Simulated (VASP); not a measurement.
# Ba2CaTeO6: the relaxed cell at several levels

Aim: relax Ba2CaTeO6 at several levels and hold each cell against experiment. The levels: LDA, PBEsol, r2SCAN, r2SCAN + rVV10, optB88-vdW, r2SCAN + D4 and BLYP + D3(BJ). LASPH is on for some levels and off for others; the table marks which. The start is a computed cell from the Materials Project.

Main program and level: VASP 6.6.1; LDA; plane waves and PAW (Ba_sv, Ca_sv, Te, O), in the first sound run; inputs show where later runs differ.

**What experiment says.**

“Crystal structures of the triple perovskites Ba2K2Te2O9 and Ba2KNaTe2O9, and redetermination of the double perovskite Ba2CaTeO6” (2018, pmc:6038633) reports for Ba2CaTeO6, cubic double perovskite (elpasolite type), by single-crystal X-ray diffraction (by-product crystal from melt in porcelain crucible, 293 K): lattice constant a 8.3536 ± 0.0014 Å.

### 1. The starting structure

Before any relaxation, the start is as follows. Symmetry: Fm-3m, No. 225, cubic system. Conventional cell: a = 8.509 Å, b = 8.509 Å, c = 8.509 Å, α = 90.00°, β = 90.00°, γ = 90.00°. Nearest to Ba lie 12 O at 3.01 Å. Ca has 6 O at 2.30 Å nearest. Nearest to Te lie 6 O at 1.96 Å. Nearest to O lie 1 Te at 1.96 Å and 1 Ca at 2.30 Å and 4 Ba at 3.01 Å. Farther neighbours and most contacts between anions are not listed.

### 2. Relaxation with LDA

Properties are meant for the cell that this level of theory prefers, so cell and atoms are relaxed first (ISIF = 3) until forces and stress are small; EDIFFG sets the threshold. LDA, the lowest rung, knows the local density alone.

INCAR

```
SYSTEM = Ba2CaTeO6
PREC = Accurate
ENCUT = 560
EDIFF = 1E-06
NELM = 100
ISMEAR = -1
SIGMA = 0.05
LREAL = .FALSE.
ALGO = Normal
GGA = CA
NBANDS = 46
LORBIT = 11
LWAVE = .FALSE.
LCHARG = .FALSE.
KPAR = 8
IBRION = 2
NSW = 60
ISIF = 3
EDIFFG = -0.01
```

POSCAR

```
Ba2CaTeO6
1.0
    0.0000000000      4.2543230000      4.2543230000
    4.2543230000      0.0000000000      4.2543230000
    4.2543230000      4.2543230000      0.0000000000
Ba Ca Te O
2 1 1 6
Direct
    0.7500000000      0.7500000000      0.7500000000
    0.2500000000      0.2500000000      0.2500000000
    0.0000000000      0.0000000000      0.0000000000
    0.5000000000      0.5000000000      0.5000000000
    0.7299290000      0.2700710000      0.7299290000
    0.7299290000      0.2700710000      0.2700710000
    0.7299290000      0.7299290000      0.2700710000
    0.2700710000      0.2700710000      0.7299290000
    0.2700710000      0.7299290000      0.7299290000
    0.2700710000      0.7299290000      0.2700710000
```

KPOINTS

```
Automatic mesh
0
Gamma
5 5 5
0 0 0
```

Potentials, in the order of the species: Ba_sv, Ca_sv, Te and O (PBE family, release 64).

Started as:

```sh
> mpirun -np 8 vasp_std
```

Log:

```text
[banner, memory and clock lines left out]
running    8 mpi-ranks, on    1 nodes
 distrk:  each k-point on    1 cores,    8 groups
 distr:  one band on    1 cores,    1 groups

 POSCAR found type information on POSCAR BaCaTeO
 POSCAR found :  4 types and      10 ions
|                                                                             |
|           W    W    AA    RRRRR   N    N  II  N    N   GGGG   !!!           |
|           W    W   A  A   R    R  NN   N  II  NN   N  G    G  !!!           |
|           W    W  A    A  R    R  N N  N  II  N N  N  G       !!!           |
|           W WW W  AAAAAA  RRRRR   N  N N  II  N  N N  G  GGG   !            |
|           WW  WW  A    A  R   R   N   NN  II  N   NN  G    G                |
|           W    W  A    A  R    R  N    N  II  N    N   GGGG   !!!           |
|                                                                             |
|     For optimal performance we recommend to set                             |
|       NCORE = 2 up to number-of-cores-per-socket                            |
|     NCORE specifies how many cores store one orbital (NPAR=cpu/NCORE).      |
|     This setting can greatly improve the performance of VASP for DFT.       |
|     The default, NCORE=1 might be grossly inefficient on modern             |
|     multi-core architectures or massively parallel machines. Do your        |
|     Unfortunately you need to use the default for GW and RPA                |
|     calculations (for HF NCORE is supported but not extensively tested      |
|     yet).                                                                   |
|                                                                             |

|                                                                             |
|               ----> ADVICE to this user running VASP <----                  |
|                                                                             |
|     You enforced a specific xc type in the INCAR file but a different       |
|     [... a line on the potential file left out ...]
|     I HOPE YOU KNOW WHAT YOU ARE DOING!                                     |
|                                                                             |

 LDA part: xc-table for (Slater(with rela. corr.)+CA(PZ))
 , standard interpolation
 POSCAR, INCAR and KPOINTS ok, starting setup
 FFT: planning ... GRIDC
 FFT: planning ... GRID_SOFT
 FFT: planning ... GRID
 WAVECAR not read
 entering main loop
       N       E                     dE             d eps       ncg     rms          rms(c)
DAV:   1     0.584140179177E+03    0.58414E+03   -0.38349E+04   920   0.158E+03
DAV:   2    -0.377303187437E+02   -0.62187E+03   -0.60491E+03  1264   0.355E+02
DAV:   3    -0.779685763086E+02   -0.40238E+02   -0.40009E+02  1090   0.970E+01
DAV:   4    -0.793895051201E+02   -0.14209E+01   -0.14183E+01  1528   0.148E+01
DAV:   5    -0.794046316164E+02   -0.15126E-01   -0.15120E-01  1158   0.159E+00    0.251E+01
DAV:   6    -0.702246448194E+02    0.91800E+01   -0.48208E+01  1012   0.287E+01    0.137E+01
DAV:   7    -0.700728384897E+02    0.15181E+00   -0.35131E+00  1170   0.880E+00    0.507E+00
DAV:   8    -0.699701171107E+02    0.10272E+00   -0.22628E-01  1164   0.256E+00    0.151E+00
DAV:   9    -0.699531343326E+02    0.16983E-01   -0.39348E-02  1354   0.896E-01    0.534E-01
DAV:  10    -0.699527065872E+02    0.42775E-03   -0.37083E-03  1254   0.295E-01    0.307E-01
DAV:  11    -0.699527224213E+02   -0.15834E-04   -0.46703E-04  1204   0.930E-02    0.183E-01
DAV:  12    -0.699527433221E+02   -0.20901E-04   -0.20730E-04  1188   0.813E-02    0.250E-02
DAV:  13    -0.699527375444E+02    0.57777E-05   -0.28673E-05  1118   0.295E-02    0.133E-02
DAV:  14    -0.699527377529E+02   -0.20846E-06   -0.19628E-06   912   0.637E-03
   1 F= -.69952738E+02 E0= -.69952738E+02  d E =-.699527E+02
 curvature:   0.00 expect dE= 0.000E+00 dE for cont linesearch  0.000E+00
 trial: gam= 0.00000 g(F)=  0.533E-02 g(S)=  0.789E+00 ort = 0.000E+00 (trialstep = 0.100E+01)
 search vector abs. value=  0.794E+00
 bond charge predicted
       N       E                     dE             d eps       ncg     rms          rms(c)
DAV:   1    -0.750758124127E+02   -0.51231E+01   -0.13339E+02   950   0.687E+01    0.202E+01
DAV:   2    -0.706313921233E+02    0.44444E+01   -0.16655E+01   988   0.199E+01    0.463E+00
DAV:   3    -0.700716210441E+02    0.55977E+00   -0.13231E+00  1186   0.742E+00    0.183E+00
DAV:   4    -0.699861050997E+02    0.85516E-01   -0.60022E-01  1444   0.361E+00    0.820E-01
DAV:   5    -0.699909497938E+02   -0.48447E-02   -0.35819E-02  1302   0.952E-01    0.647E-01
DAV:   6    -0.699986946884E+02   -0.77449E-02   -0.11182E-02  1428   0.652E-01    0.188E-01
DAV:   7    -0.699989627243E+02   -0.26804E-03   -0.30000E-03  1480   0.231E-01    0.425E-02
DAV:   8    -0.699989533951E+02    0.93292E-05   -0.13193E-04  1268   0.583E-02    0.175E-02
DAV:   9    -0.699989523068E+02    0.10883E-05   -0.10208E-05  1330   0.154E-02    0.766E-03
DAV:  10    -0.699989519872E+02    0.31960E-06   -0.64586E-07   664   0.470E-03
   2 F= -.69998952E+02 E0= -.69998952E+02  d E =-.462142E-01
[...]
3 F= -.70178238E+02 E0= -.70178238E+02  d E =-.225500E+00
[...]
4 F= -.70207378E+02 E0= -.70207378E+02  d E =-.291398E-01
 trial-energy change:   -0.029140  1 .order   -0.029034   -0.074011    0.015942
 step:   0.7475(harm=  0.7475)  dis= 0.01850  next Energy=   -70.208685 (dE=-0.304E-01)
 bond charge predicted
       N       E                     dE             d eps       ncg     rms          rms(c)
DAV:   1    -0.702111814373E+02   -0.38034E-02   -0.59553E-01   932   0.390E+00    0.472E-01
DAV:   2    -0.702091760210E+02    0.20054E-02   -0.19130E-02  1186   0.683E-01    0.153E-01
DAV:   3    -0.702088102134E+02    0.36581E-03   -0.10372E-03  1178   0.177E-01    0.555E-02
DAV:   4    -0.702087627111E+02    0.47502E-04   -0.38594E-04  1356   0.899E-02    0.231E-02
DAV:   5    -0.702087661367E+02   -0.34256E-05   -0.35560E-05  1238   0.264E-02    0.166E-02
DAV:   6    -0.702087677606E+02   -0.16238E-05   -0.30192E-06  1236   0.649E-03    0.107E-02
DAV:   7    -0.702087691209E+02   -0.13604E-05   -0.10545E-06   820   0.601E-03    0.243E-03
DAV:   8    -0.702087692325E+02   -0.11159E-06   -0.73799E-07   584   0.380E-03
   5 F= -.70208769E+02 E0= -.70208769E+02  d E =-.305313E-01
 curvature:  -0.41 expect dE=-0.108E-05 dE for cont linesearch -0.298E-06
 trial: gam=-0.00148 g(F)=  0.689E-07 g(S)=  0.257E-05 ort = 0.255E-03 (trialstep = 0.876E+00)
 search vector abs. value=  0.208E-05
 reached required accuracy - stopping structural energy minimisation
```

It took 72 s on 8 MPI ranks of Intel Xeon 6975P-C (Granite Rapids), shared host; peak memory 2.7 GiB.

Lines that name or quote the potential files are left out of all logs, and their timing lines are given in words.

Parts of OUTCAR (step 2):

```text
ion  position               nearest neighbor table
   1  0.750  0.750  0.750-   8 3.01   9 3.01  10 3.01   5 3.01   6 3.01   8 3.01   6 3.01   7 3.01
                            10 3.01   5 3.01   7 3.01   9 3.01   4 3.68   3 3.68   4 3.68   4 3.68
   2  0.250  0.250  0.250-   6 3.01   8 3.01  10 3.01   5 3.01   8 3.01   9 3.01   7 3.01   9 3.01
                            10 3.01   5 3.01   6 3.01   7 3.01   3 3.68   4 3.68   3 3.68   3 3.68
   3  0.000  0.000  0.000-   5 2.30   6 2.30   7 2.30   8 2.30   9 2.30  10 2.30   1 3.68   2 3.68
                             1 3.68   1 3.68   1 3.68   2 3.68   2 3.68   2 3.68
   4  0.500  0.500  0.500-   5 1.96   6 1.96   7 1.96   8 1.96   9 1.96  10 1.96   1 3.68   2 3.68
                             2 3.68   2 3.68   2 3.68   1 3.68   1 3.68   1 3.68
   5  0.730  0.270  0.730-   4 1.96   3 2.30   1 3.01   2 3.01   2 3.01   1 3.01
   6  0.730  0.270  0.270-   4 1.96   3 2.30   2 3.01   2 3.01   1 3.01   1 3.01
   7  0.730  0.730  0.270-   4 1.96   3 2.30   1 3.01   2 3.01   2 3.01   1 3.01
   8  0.270  0.270  0.730-   4 1.96   3 2.30   2 3.01   2 3.01   1 3.01   1 3.01
   9  0.270  0.730  0.730-   4 1.96   3 2.30   1 3.01   2 3.01   2 3.01   1 3.01
  10  0.270  0.730  0.270-   4 1.96   3 2.30   2 3.01   2 3.01   1 3.01   1 3.01

  LATTYP: Found a face centered cubic cell.
 ALAT       =     8.5086460000

 Subroutine GETGRP returns: Found 48 space group operations
 (whereof 48 operations were pure point group operations)

The static configuration has the point symmetry O_h .

 Found     10 irreducible k-points:

   k-points           NKPTS =     10   k-points in BZ     NKDIM =     10   number of bands    NBANDS=     46

   dimension x,y,z NGX =    48 NGY =   48 NGZ =   48
   dimension x,y,z NGXF=    96 NGYF=   96 NGZF=   96

   ENCUT  =  560.0 eV  41.16 Ry    6.42 a.u.  11.61 11.61 11.61*2*pi/ulx,y,z

   NELECT =      72.0000    total number of electrons

 k-points in reciprocal lattice and weights: Automatic mesh
   0.00000000  0.00000000  0.00000000       0.008
   0.20000000  0.00000000  0.00000000       0.064
   0.40000000  0.00000000  0.00000000       0.064
   0.20000000  0.20000000  0.00000000       0.048
   0.40000000  0.20000000  0.00000000       0.192
  -0.40000000  0.20000000  0.00000000       0.192
  -0.20000000  0.20000000  0.00000000       0.096
   0.40000000  0.40000000  0.00000000       0.048
  -0.40000000  0.40000000  0.00000000       0.096
  -0.40000000  0.40000000  0.20000000       0.192

 average (electrostatic) potential at core
       1 -33.7772       2 -33.7772       3 -42.1920       4 -91.4256       5 -69.8661
       6 -69.8661       7 -69.8661       8 -69.8661       9 -69.8661      10 -69.8661

 E-fermi :   4.2968

 k-point     1 :       0.0000    0.0000    0.0000
  band No.  band energies     occupation
    ...
     32       2.4099      2.00000
     33       2.4099      2.00000
     34       3.0983      2.00000
     35       3.0983      2.00000
     36       3.0983      2.00000
     37       6.5860      0.00000
     38       7.7544      0.00000
     39       7.7544      0.00000
     40       8.8293      0.00000
     41       8.8293      0.00000
    ...

 k-point     2 :       0.2000    0.0000    0.0000
  band No.  band energies     occupation
    ...
     32       2.3446      2.00000
     33       2.3446      2.00000
     34       2.9178      2.00000
     35       2.9178      2.00000
     36       3.0062      2.00000
     37       7.0391      0.00000
     38       8.2027      0.00000
     39       8.2027      0.00000
     40       8.8602      0.00000
     41       9.1150      0.00000
    ...

 k-point     3 :       0.4000    0.0000    0.0000
  band No.  band energies     occupation
    ...
     32       2.1603      2.00000
     33       2.2099      2.00000
     34       2.7261      2.00000
     35       2.7261      2.00000
     36       2.8148      2.00000
     37       7.7252      0.00000
     38       9.0574      0.00000
     39       9.0574      0.00000
     40       9.1460      0.00000
     41       9.5390      0.00000
    ...

  Total       -0.0133237     -0.0133237     -0.0133237     -0.0000000      0.0000000     -0.0000000
  in kB       -0.1484883     -0.1484883     -0.1484883     -0.0000000      0.0000000     -0.0000000
  external PRESSURE =      -0.1484883 kB  Pullay stress =       0.0000000 kB

  energy-cutoff  :      560.00
  volume of cell :      143.76
      direct lattice vectors                 reciprocal lattice vectors
    -0.000000000  4.157875044  4.157875044    -0.120253734  0.120253734  0.120253734
     4.157875044  0.000000000  4.157875044     0.120253734 -0.120253734  0.120253734
     4.157875044  4.157875044  0.000000000     0.120253734  0.120253734 -0.120253734

 POSITION                                       TOTAL-FORCE (eV/Angst)
 -----------------------------------------------------------------------------------
      6.23681      6.23681      6.23681        -0.000000      0.000000     -0.000000
      2.07894      2.07894      2.07894        -0.000000      0.000000     -0.000000
      0.00000      0.00000      0.00000        -0.000000      0.000000     -0.000000
      4.15788      4.15788      4.15788        -0.000000      0.000000     -0.000000
      4.15788      6.08496      4.15788        -0.000000      0.000488     -0.000000
      2.23079      4.15788      4.15788        -0.000488      0.000000     -0.000000
      4.15788      4.15788      6.08496        -0.000000      0.000000      0.000488
      4.15788      4.15788      2.23079        -0.000000      0.000000     -0.000488
      6.08496      4.15788      4.15788         0.000488      0.000000     -0.000000
      4.15788      2.23079      4.15788        -0.000000     -0.000488     -0.000000
 -----------------------------------------------------------------------------------
    total drift:                               -0.000000     -0.000000     -0.000000

  FREE ENERGIE OF THE ION-ELECTRON SYSTEM (eV)
  ---------------------------------------------------
  free  energy   TOTEN  =       -70.2087692325 eV

  energy  without entropy=      -70.2087692325  energy(sigma->0) =      -70.20876923

 reached required accuracy - stopping structural energy minimisation

 total charge
# of ion       s       p       d       tot
------------------------------------------
    1        1.996   5.602   0.276   7.874
    2        1.996   5.602   0.276   7.874
    3        2.042   5.892   0.363   8.297
    4        1.198   1.620   0.550   3.368
    5        1.553   3.462   0.000   5.015
    6        1.553   3.462   0.000   5.015
    7        1.553   3.462   0.000   5.015
    8        1.553   3.462   0.000   5.015
    9        1.553   3.462   0.000   5.015
   10        1.553   3.462   0.000   5.015
--------------------------------------------------
tot         16.547  39.492   1.464  57.502

[... 3 further parts left out ...]
```

The gap is read on the k-mesh alone, so it is an upper bound where the band edges lie off the mesh. Harder data sets than Ba_sv exist (the GW ones), and pressures, volumes and forces can shift noticeably with them. The PAW data sets were made with PBE, though LDA sets exist; this is a small mismatch. The run keeps the 48 symmetry operations of its start, so it cannot find a distortion of lower symmetry.

Step by step:

| step | energy less that of the first step (eV) | largest force (eV/Å) | pressure (GPa) | volume (Å³) |
| --- | --- | --- | --- | --- |
| 1 | 0.0000 | 0.1356 | -7.68 | 154.00 |
| 2 | -0.0462 | 1.2346 | 8.03 | 138.12 |
| 3 | -0.2255 | 0.5257 | -0.28 | 145.24 |
| 4 | -0.2546 | 0.1123 | 0.07 | 143.44 |
| 5 | -0.2560 | 0.0005 | -0.01 | 143.76 |

| conventional cell, symmetrised | before | after | change |
| --- | --- | --- | --- |
| a (Å) | 8.509 | 8.316 | -2.3 % |
| b (Å) | 8.509 | 8.316 | -2.3 % |
| c (Å) | 8.509 | 8.316 | -2.3 % |
| volume (Å³/atom) | 15.40 | 14.38 | -6.6 % |

The atoms that moved most (Å, as changes of fractional coordinates times the final cell):

| atom | dx | dy | dz | length |
| --- | --- | --- | --- | --- |
| O6 | -0.015 | 0.000 | 0.000 | 0.015 |
| O8 | 0.000 | 0.000 | -0.015 | 0.015 |
| O10 | 0.000 | -0.015 | 0.000 | 0.015 |
| O5 | 0.000 | 0.015 | 0.000 | 0.015 |
| O7 | 0.000 | 0.000 | 0.015 | 0.015 |
| O9 | 0.015 | 0.000 | 0.000 | 0.015 |

Final coordinates:

```xyz
10
Lattice="0.0000 4.1579 4.1579 4.1579 0.0000 4.1579 4.1579 4.1579 0.0000" Properties=species:S:1:pos:R:3 pbc="T T T"
Ba    6.2368    6.2368    6.2368
Ba    2.0789    2.0789    2.0789
Ca    0.0000    0.0000    0.0000
Te    4.1579    4.1579    4.1579
O     4.1579    6.0850    4.1579
O     2.2308    4.1579    4.1579
O     4.1579    4.1579    6.0850
O     4.1579    4.1579    2.2308
O     6.0850    4.1579    4.1579
O     4.1579    2.2308    4.1579
```

Numbers from this step:

```yaml
electrons: 72
bands: 46
irreducible_k_points: 10
symmetry_operations: 48
free_energy_toten: -70.2088 eV
fermi_energy: 4.297 eV
pressure: -0.01485 GPa
metallic: no
valence_top_at_k: 0, 0, 0
conduction_bottom_at_k: 0, 0, 0
least_direct_gap_at_k: 0, 0, 0
scf_cycles_over_all_ionic_steps: 50
gap_on_the_k_mesh: 3.488 eV
least_direct_gap_on_the_k_mesh: 3.488 eV
```

It ends with forces under 0.001 eV/Å and a pressure of -0.01 GPa. The conventional cell has a = 8.316 Å.

(Part 1 of 3 ends here.)

[Lines on the potential files, build, host, timing and source positions are cut from VASP's logs without a mark.]

[Logs are printed without paths, hosts, clocks, repeated set-up lines and the standing remarks that a program may print on its own settings, such as how far it seeks lower states.]

[Hosts, paths, dates, database ids (printed as entryN), source tags and the programs' standing remarks are cut or masked in the printed files.]

[A measured line is paired with the nearest computed mode of its activity, which favours agreement.]

[In band tables of VASP the shares of atoms and orbitals are scaled to a sum of 1 inside the atoms' spheres.]
